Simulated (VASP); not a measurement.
# ZrPbO3 (Pmma) in VASP: notebook

ZrPbO3 is run at these levels: r2SCAN; tasks: single point.

All numbers are computed with VASP 6.6.1; they aren't measurements. Logs are shortened: lines on timing, memory, paths and dates and some standing lists are left out, and cuts for length are marked.

### Step 1. The cell of the first run

It takes space group Pmma (No. 51, orthorhombic). The conventional cell has a = 8.319 Å, b = 4.160 Å, c = 4.160 Å, α = 90.00°, β = 90.00°, γ = 90.00°. Zr (site symmetry mm2) has 6 O at 1.97 to 2.19 Å within 2.6 Å. Pb (site symmetry 2/m) has 12 O at 2.92 to 2.96 Å and 8 Zr at 3.60 to 3.61 Å within 3.9 Å. O (site symmetry mm2) has 2 Zr at 1.97 to 2.19 Å within 2.6 Å. O (site symmetry 2/m) has 2 Zr at 2.08 Å and 8 O at 2.87 to 3.02 Å and 4 Pb at 2.94 Å within 3.1 Å. O (site symmetry mm2) has 2 Zr at 2.08 Å and 8 O at 2.85 to 3.03 Å and 4 Pb at 2.92 to 2.96 Å within 3.1 Å.

### Step 2. Single point, r2SCAN (atoms displaced along a vibrational mode)

POSCAR

```
ZrPbO3
1.0
    4.1595502735      0.0000000000      0.0000000000
    0.0000000000      4.1595502735      0.0000000000
    0.0000000000      0.0000000000      8.3191005470
Zr Pb O
2 2 6
Direct
    0.0021902833      0.0000000000      0.0000000000
   -0.0021902833      0.0000000000      0.5000000000
    0.5000000000      0.5000000000      0.2500000000
    0.5000000000      0.5000000000      0.7500000000
    0.4747568864      0.0000000000      0.0000000000
    0.5252431136      0.0000000000      0.5000000000
    0.0000000000      0.0000000000      0.2500000000
    0.0000000000      0.0000000000      0.7500000000
    0.0057277991      0.5000000000      0.0000000000
   -0.0057277991      0.5000000000      0.5000000000
```

INCAR.step1

```
PREC     = Accurate       # precision mode
ENCUT    = 520            # plane-wave cutoff, eV
ISMEAR   = 0              # smearing method
SIGMA    = 0.05           # smearing width, eV
LREAL    = False          # projectors in reciprocal space
LASPH    = True           # aspherical terms in the spheres
NELM     = 100            # most SCF steps
NBANDS   = 55             # bands
GGA      = PE             # functional
ALGO     = Normal         # electronic algorithm
EDIFF    = 1E-4           # SCF threshold, eV
LWAVE    = True           # write WAVECAR
LCHARG   = False          # write CHGCAR
```

INCAR.step2

```
PREC     = Accurate       # precision mode
ENCUT    = 520            # plane-wave cutoff, eV
EDIFF    = 1E-6           # SCF threshold, eV
ISMEAR   = 0              # smearing method
SIGMA    = 0.05           # smearing width, eV
LREAL    = False          # projectors in reciprocal space
LASPH    = True           # aspherical terms in the spheres
NELM     = 100            # most SCF steps
ALGO     = Normal         # electronic algorithm
ISIF     = 2              # what is computed and relaxed
LWAVE    = False          # write WAVECAR
LCHARG   = False          # write CHGCAR
METAGGA  = R2SCAN         # meta-GGA
LMIXTAU  = True         
NBANDS   = 55             # bands
ISTART   = 1
```

KPOINTS

```
Automatic mesh
0
Gamma
  6 6 4
```

Potentials or basis: VASP PAW PBE potentials, release 64 (Zr_sv, Pb_d, O).

Run with:

```
> cat potpaw_PBE.64/Zr_sv/POTCAR potpaw_PBE.64/Pb_d/POTCAR potpaw_PBE.64/O/POTCAR > POTCAR
> cp INCAR.step1 INCAR
> mpirun -np 1 vasp_std > vasp.out
> cp INCAR.step2 INCAR
> mpirun -np 1 vasp_std > vasp.out
```

OUTCAR:

```text
PREC = Accurate
   ENCUT = 520
   EDIFF = 1E-6
   ISMEAR = 0
   LREAL = False
   LASPH = True
   NELM = 100
   ISIF = 2
   METAGGA = R2SCAN
   ISTART = 1

 ion  position               nearest neighbor table
   1  0.002  0.000  0.000-   5 1.97   7 2.08   8 2.08   9 2.08   9 2.08   5 2.19   3 3.60   4 3.60
                             3 3.60   4 3.60   4 3.61   3 3.61   3 3.61   4 3.61
   2  0.998  0.000  0.500-   6 1.97   7 2.08   8 2.08  10 2.08  10 2.08   6 2.19   4 3.60   3 3.60
                             4 3.60   3 3.60   3 3.61   3 3.61   4 3.61   4 3.61
   3  0.500  0.500  0.250-   9 2.92  10 2.92   7 2.94   7 2.94   7 2.94   7 2.94   6 2.94   6 2.94
                             5 2.94   5 2.94  10 2.96   9 2.96   1 3.60   2 3.60   2 3.60   1 3.60
   4  0.500  0.500  0.750-   9 2.92  10 2.92   8 2.94   8 2.94   8 2.94   8 2.94   6 2.94   6 2.94
                             5 2.94   5 2.94  10 2.96   9 2.96   1 3.60   2 3.60   2 3.60   1 3.60
   5  0.475  0.000  0.000-   1 1.97   1 2.19   3 2.94   4 2.94   3 2.94   4 2.94
   6  0.525  0.000  0.500-   2 1.97   2 2.19   4 2.94   3 2.94   4 2.94   3 2.94
   7  0.000  0.000  0.250-   1 2.08   2 2.08   3 2.94   3 2.94   3 2.94   3 2.94
   8  0.000  0.000  0.750-   1 2.08   2 2.08   4 2.94   4 2.94   4 2.94   4 2.94
   9  0.006  0.500  0.000-   1 2.08   1 2.08   4 2.92   3 2.92   3 2.96   4 2.96
  10  0.994  0.500  0.500-   2 2.08   2 2.08   4 2.92   3 2.92   3 2.96   4 2.96

  LATTYP: Found a simple tetragonal cell.
 ALAT       =     4.1595502735
 C/A-ratio  =     2.0000000000

  Lattice vectors:

 A1 = (   4.1595502735,   0.0000000000,   0.0000000000)
 A2 = (   0.0000000000,   4.1595502735,   0.0000000000)
 A3 = (   0.0000000000,   0.0000000000,   8.3191005470)

Analysis of symmetry for initial positions (statically):
=====================================================================
 Subroutine PRICEL returns:
 Original cell was already a primitive cell.

 Routine SETGRP: Setting up the symmetry group for a
 simple tetragonal supercell.

 Subroutine GETGRP returns: Found  8 space group operations
 (whereof  4 operations were pure point group operations)
 out of a pool of 16 trial point group operations.

The static configuration has the point symmetry C_2v.
 The point group associated with its full space group is D_2h.

Analysis of symmetry for dynamics (positions and initial velocities):
=====================================================================
 Subroutine PRICEL returns:
 Original cell was already a primitive cell.

 Routine SETGRP: Setting up the symmetry group for a
 simple tetragonal supercell.

 Subroutine GETGRP returns: Found  8 space group operations
 (whereof  4 operations were pure point group operations)
 out of a pool of 16 trial point group operations.

The dynamic configuration has the point symmetry C_2v.
[... 131 lines left out ...]
   ISMEAR =     0;   SIGMA  =   0.05  broadening in eV -4-tet -1-fermi 0-gaus
   EFERMI_NEDOS =   21; number of points for ismear=-14 and -15
   IALGO  =     38    algorithm
   IMIX   =      4    mixing-type and parameters
     AMIX     =   0.40;   BMIX     =  1.00
     AMIX_MAG =   1.60;   BMIX_MAG =  1.00
  volume/ion in A,a.u.               =      14.39        97.13
  Fermi-wavevector in a.u.,A,eV,Ry     =   1.389460  2.625698 26.267391  1.930599
  Thomas-Fermi vector in A             =   2.513488
   LORBIT       =      0    0 simple, 1 ext, 2 COOP (PROOUT), +10 PAW based schemes
   METAGGA = R2SCAN    functional components
   LHFCALC =     F    Hartree Fock is set to
   AEXX    =    0.0000 exact exchange contribution
   IVDW    =     0    specifies the selected vdW correction
   LEPSILON=     F    determine dielectric tensor
   LRPA    =     F    only Hartree local field effects (RPA)
 non-spin polarized calculation
 Gauss-broadening in eV      SIGMA  =   0.05
  energy-cutoff  :      520.00
  volume of cell :      143.94
 maximum number of plane-waves:      3910
   NGX = 15   NGY = 15   NGZ = 31

 number of electron      88.0000004 magnetization

 Free energy of the ion-electron system (eV)
  ---------------------------------------------------
  ext. energy  EPLUGINS =         0.00000000
  ---------------------------------------------------
  free energy    TOTEN  =      -220.50433624 eV

  energy without entropy =     -220.50433624  energy(sigma->0) =     -220.50433624

 E-fermi :   5.4831     XC(G=0): -11.5753

 val. band max:        5.1470124143   @ k =   0.0000   0.5000   0.0000
 cond. band min:       7.9642374259   @ k =   0.0000   0.0000   0.0000
 fundamental gap:      2.8172250116
 Fermi energy:         5.4830822645

 k-point     1 :       0.0000    0.0000    0.0000
  band No.  band energies     occupation
      1     -43.2492      2.00000
      2     -43.2449      2.00000
      3     -21.0294      2.00000
      4     -20.8014      2.00000
      5     -20.7948      2.00000
      6     -20.7068      2.00000
[... 1381 lines left out ...]
     54      11.3908      0.00000
     55      11.7785      0.00000

 [... further k-points ...]

------------------------ aborting loop because EDIFF is reached ----------------------------------------

  FORCE on cell =-STRESS in cart. coord.  units (eV):
  Direction    XX          YY          ZZ          XY          YZ          ZX
  --------------------------------------------------------------------------------------
  -------------------------------------------------------------------------------------
  Total        2.3299034      0.6902576      0.6612238      0.0000000      0.0000000      0.0000000
  in kB       25.9345892      7.6833865      7.3602051      0.0000000      0.0000000      0.0000000
  external PRESSURE =      13.6593936 kB  Pullay stress =       0.0000000 kB

 VOLUME and BASIS-vectors are now :
 -----------------------------------------------------------------------------
  energy-cutoff  :      520.00
  volume of cell :      143.94
      direct lattice vectors                 reciprocal lattice vectors
     4.159550273  0.000000000  0.000000000     0.240410606  0.000000000  0.000000000
     0.000000000  4.159550273  0.000000000     0.000000000  0.240410606  0.000000000
     0.000000000  0.000000000  8.319100547     0.000000000  0.000000000  0.120205303

 POSITION                                       TOTAL-FORCE (eV/Angst)
 -----------------------------------------------------------------------------------
      0.00911      0.00000      0.00000        -1.062630     -0.000000     -0.000000
      4.15044      0.00000      4.15955         1.062630     -0.000000     -0.000000
      2.07978      2.07978      2.07978        -0.000000     -0.000000     -0.000000
      2.07978      2.07978      6.23933        -0.000000     -0.000000      0.000000
      1.97478      0.00000      0.00000         1.960717     -0.000000     -0.000000
      2.18478      0.00000      4.15955        -1.960717     -0.000000     -0.000000
      0.00000      0.00000      2.07978        -0.000000      0.000000     -0.000000
      0.00000      0.00000      6.23933        -0.000000      0.000000     -0.000000
      0.02383      2.07978      0.00000        -0.403654     -0.000000     -0.000000
      4.13573      2.07978      4.15955         0.403654     -0.000000     -0.000000
 -----------------------------------------------------------------------------------
    total drift:                                0.000000      0.000000      0.000000

  FREE ENERGIE OF THE ION-ELECTRON SYSTEM (eV)
  ---------------------------------------------------
  free  energy   TOTEN  =      -220.5043362419 eV

  energy  without entropy=     -220.5043362419  energy(sigma->0) =     -220.50433624
```

OUTCAR.step1:

```text
PREC = Accurate
   ENCUT = 520
   ISMEAR = 0
   LREAL = False
   LASPH = True
[... 1650 lines left out ...]
      0.00000      0.00000      2.07978         0.000000     -0.000000     -0.000000
      0.00000      0.00000      6.23933         0.000000     -0.000000      0.000000
      0.02383      2.07978      0.00000        -0.389026      0.000000     -0.000000
      4.13573      2.07978      4.15955         0.389026      0.000000     -0.000000
 -----------------------------------------------------------------------------------
    total drift:                                0.000000      0.000000      0.000000

  FREE ENERGIE OF THE ION-ELECTRON SYSTEM (eV)
  ---------------------------------------------------
  free  energy   TOTEN  =       -78.1460108985 eV

  energy  without entropy=      -78.1460108985  energy(sigma->0) =      -78.14601090
```

OSZICAR.step1:

```text
N       E                     dE             d eps       ncg     rms          rms(c)
DAV:   1     0.124593925586E+04    0.12459E+04   -0.43748E+04  5280   0.184E+03
DAV:   2     0.102975218139E+03   -0.11430E+04   -0.10856E+04  5858   0.535E+02
DAV:   3    -0.813837399983E+02   -0.18436E+03   -0.17787E+03  7062   0.224E+02
DAV:   4    -0.945868566150E+02   -0.13203E+02   -0.13152E+02  8084   0.575E+01
DAV:   5    -0.952709339547E+02   -0.68408E+00   -0.68376E+00  8673   0.105E+01    0.433E+01
DAV:   6    -0.783146233500E+02    0.16956E+02   -0.83842E+01  6697   0.450E+01    0.178E+01
DAV:   7    -0.782157347059E+02    0.98889E-01   -0.82445E+00  7110   0.133E+01    0.115E+01
DAV:   8    -0.781701575094E+02    0.45577E-01   -0.11897E+00  7974   0.689E+00    0.236E+00
DAV:   9    -0.781469737637E+02    0.23184E-01   -0.29713E-01  7489   0.243E+00    0.987E-01
DAV:  10    -0.781459255524E+02    0.10482E-02   -0.30628E-02  7496   0.156E+00    0.535E-01
DAV:  11    -0.781460285099E+02   -0.10296E-03   -0.35973E-03  7668   0.439E-01    0.546E-02
DAV:  12    -0.781460108985E+02    0.17611E-04   -0.17304E-04  4485   0.905E-02
   1 F= -.78146011E+02 E0= -.78146011E+02  d E =-.182019E-15
```

It took 23 min on 1 thread of Intel Xeon 8259CL, shared host; peak memory 0.48 GiB.

Results:

* Free energy: -220.5043 eV
* Pressure: 1.4 GPa
* Largest force: 1.961 eV/Å
* Band gap on the k mesh: 2.82 eV

Forces in eV/Å, atoms in the order of the input:
```
Zr  -1.063  0.000  0.000
Zr   1.063  0.000  0.000
Pb   0.000  0.000  0.000
Pb   0.000  0.000  0.000
O    1.961  0.000  0.000
O   -1.961  0.000  0.000
O    0.000  0.000  0.000
O    0.000  0.000  0.000
O   -0.404  0.000  0.000
O    0.404  0.000  0.000
```

Levels at points of the mesh, in eV from the valence-band top:
```tsv
k point	band 42	band 43	band 44	band 45	band 46	band 47
(0.00, 0.00, 0.00)	-0.45	-0.45	-0.11	2.82	4.26	4.31
(0.50, 0.00, 0.00)	-0.48	-0.05	-0.02	2.82	4.30	4.79
(0.00, 0.50, 0.00)	-0.49	-0.07	0.00	2.82	4.07	4.68
(0.50, 0.50, 0.00)	-0.05	-0.02	-0.02	4.79	4.87	4.87
(0.00, 0.00, 0.50)	-0.54	-0.51	-0.51	4.31	4.31	4.58
(0.50, 0.00, 0.50)	-0.71	-0.41	-0.41	3.89	3.89	5.22
(0.00, 0.50, 0.50)	-0.74	-0.41	-0.41	3.80	3.80	5.03
(0.50, 0.50, 0.50)	-0.55	-0.03	-0.03	5.22	5.22	5.22
```

Caveat: the cell differs from its parent crystal (atoms displaced along a vibrational mode); the PAW data sets were made with another functional, which shifts forces and pressure a little; spin-orbit coupling is left out, which moves the levels of the heavy elements.

### Step 3. Single point, r2SCAN (atoms displaced along a vibrational mode)

POSCAR

```
ZrPbO3
1.0
    4.1595502735      0.0000000000      0.0000000000
    0.0000000000      4.1595502735      0.0000000000
    0.0000000000      0.0000000000      8.3191005470
Zr Pb O
2 2 6
Direct
    0.0006257952      0.0000000000      0.0000000000
   -0.0006257952      0.0000000000      0.5000000000
    0.5000000000      0.5000000000      0.2500000000
    0.5000000000      0.5000000000      0.7500000000
    0.4927876818      0.0000000000      0.0000000000
    0.5072123182      0.0000000000      0.5000000000
    0.0000000000      0.0000000000      0.2500000000
    0.0000000000      0.0000000000      0.7500000000
    0.0016365140      0.5000000000      0.0000000000
   -0.0016365140      0.5000000000      0.5000000000
```

INCAR.step1

```
SYSTEM = ZrPbO3
ALGO = Normal
EDIFF = 1E-4
ENCUT = 520
GGA = PE
ISMEAR = 0
LASPH = .TRUE.
LCHARG = .FALSE.
LREAL = .FALSE.
LWAVE = .TRUE.
NBANDS = 55
NELM = 60
PREC = Accurate
SIGMA = 0.05
```

INCAR.step2

```
SYSTEM = ZrPbO3
ALGO = Normal
EDIFF = 1E-6
ENCUT = 520
ISIF = 2
ISMEAR = 0
ISTART = 1
LASPH = .TRUE.
LCHARG = .FALSE.
LMIXTAU = .TRUE.
LREAL = .FALSE.
LWAVE = .FALSE.
METAGGA = R2SCAN
NBANDS = 55
NELM = 60
PREC = Accurate
SIGMA = 0.05
```

KPOINTS

```
k-points
0
G
  6 6 4
  0 0 0
```

Potentials or basis: VASP PAW PBE potentials, release 64 (Zr_sv, Pb_d, O).

Run with:

```
> cat potpaw_PBE.64/Zr_sv/POTCAR potpaw_PBE.64/Pb_d/POTCAR potpaw_PBE.64/O/POTCAR > POTCAR
> cp INCAR.step1 INCAR
> mpirun -np 1 vasp_std > vasp.out
> cp INCAR.step2 INCAR
> mpirun -np 1 vasp_std > vasp.out
```

It took 9.2 min on 1 thread of Intel Xeon 6975P-C (Granite Rapids), shared host; peak memory 0.47 GiB.

The run converged. Its results:

| Quantity | Value |
| --- | --- |
| Free energy | -220.7055 eV |
| Pressure | 0.4 GPa |
| Largest force | 0.530 eV/Å |
| Band gap on the k mesh | 2.84 eV |

Forces on the atoms (eV/Å):
```
Zr  -0.270  0.000  0.000
Zr   0.270  0.000  0.000
Pb   0.000  0.000  0.000
Pb   0.000  0.000  0.000
O    0.530  0.000  0.000
O   -0.530  0.000  0.000
O    0.000  0.000  0.000
O    0.000  0.000  0.000
O   -0.117  0.000  0.000
O    0.117  0.000  0.000
```

Stress tensor (GPa, compression positive):
```
0.48 0.00 0.00
0.00 0.33 0.00
0.00 0.00 0.33
```

Levels at points of the mesh, in eV from the valence-band top:
| k point | band 41 | band 42 | band 43 | band 44 | band 45 | band 46 | band 47 | band 48 |
| --- | --- | --- | --- | --- | --- | --- | --- | --- |
| (0.00, 0.00, 0.00) | -0.46 | -0.45 | -0.45 | -0.05 | 2.84 | 4.23 | 4.24 | 4.24 |
| (0.50, 0.00, 0.00) | -0.49 | -0.49 | -0.04 | 0.00 | 2.84 | 4.28 | 4.82 | 4.89 |
| (0.00, 0.50, 0.00) | -0.49 | -0.49 | -0.04 | 0.00 | 2.84 | 4.26 | 4.82 | 4.87 |
| (0.50, 0.50, 0.00) | -0.03 | -0.03 | -0.02 | 0.00 | 4.82 | 4.89 | 4.89 | 6.14 |
| (0.00, 0.00, 0.50) | -0.51 | -0.51 | -0.51 | -0.51 | 4.26 | 4.26 | 4.67 | 4.67 |
| (0.50, 0.00, 0.50) | -0.72 | -0.72 | -0.41 | -0.41 | 3.91 | 3.91 | 5.23 | 5.23 |
| (0.00, 0.50, 0.50) | -0.73 | -0.73 | -0.41 | -0.41 | 3.90 | 3.90 | 5.20 | 5.20 |
| (0.50, 0.50, 0.50) | -0.54 | -0.54 | -0.01 | -0.01 | 5.25 | 5.25 | 5.25 | 5.25 |

Caveat: the cell differs from its parent crystal (atoms displaced along a vibrational mode); the PAW data sets were made with another functional, which shifts forces and pressure a little; spin-orbit coupling is left out, which moves the levels of the heavy elements. A k mesh can miss the band edges.
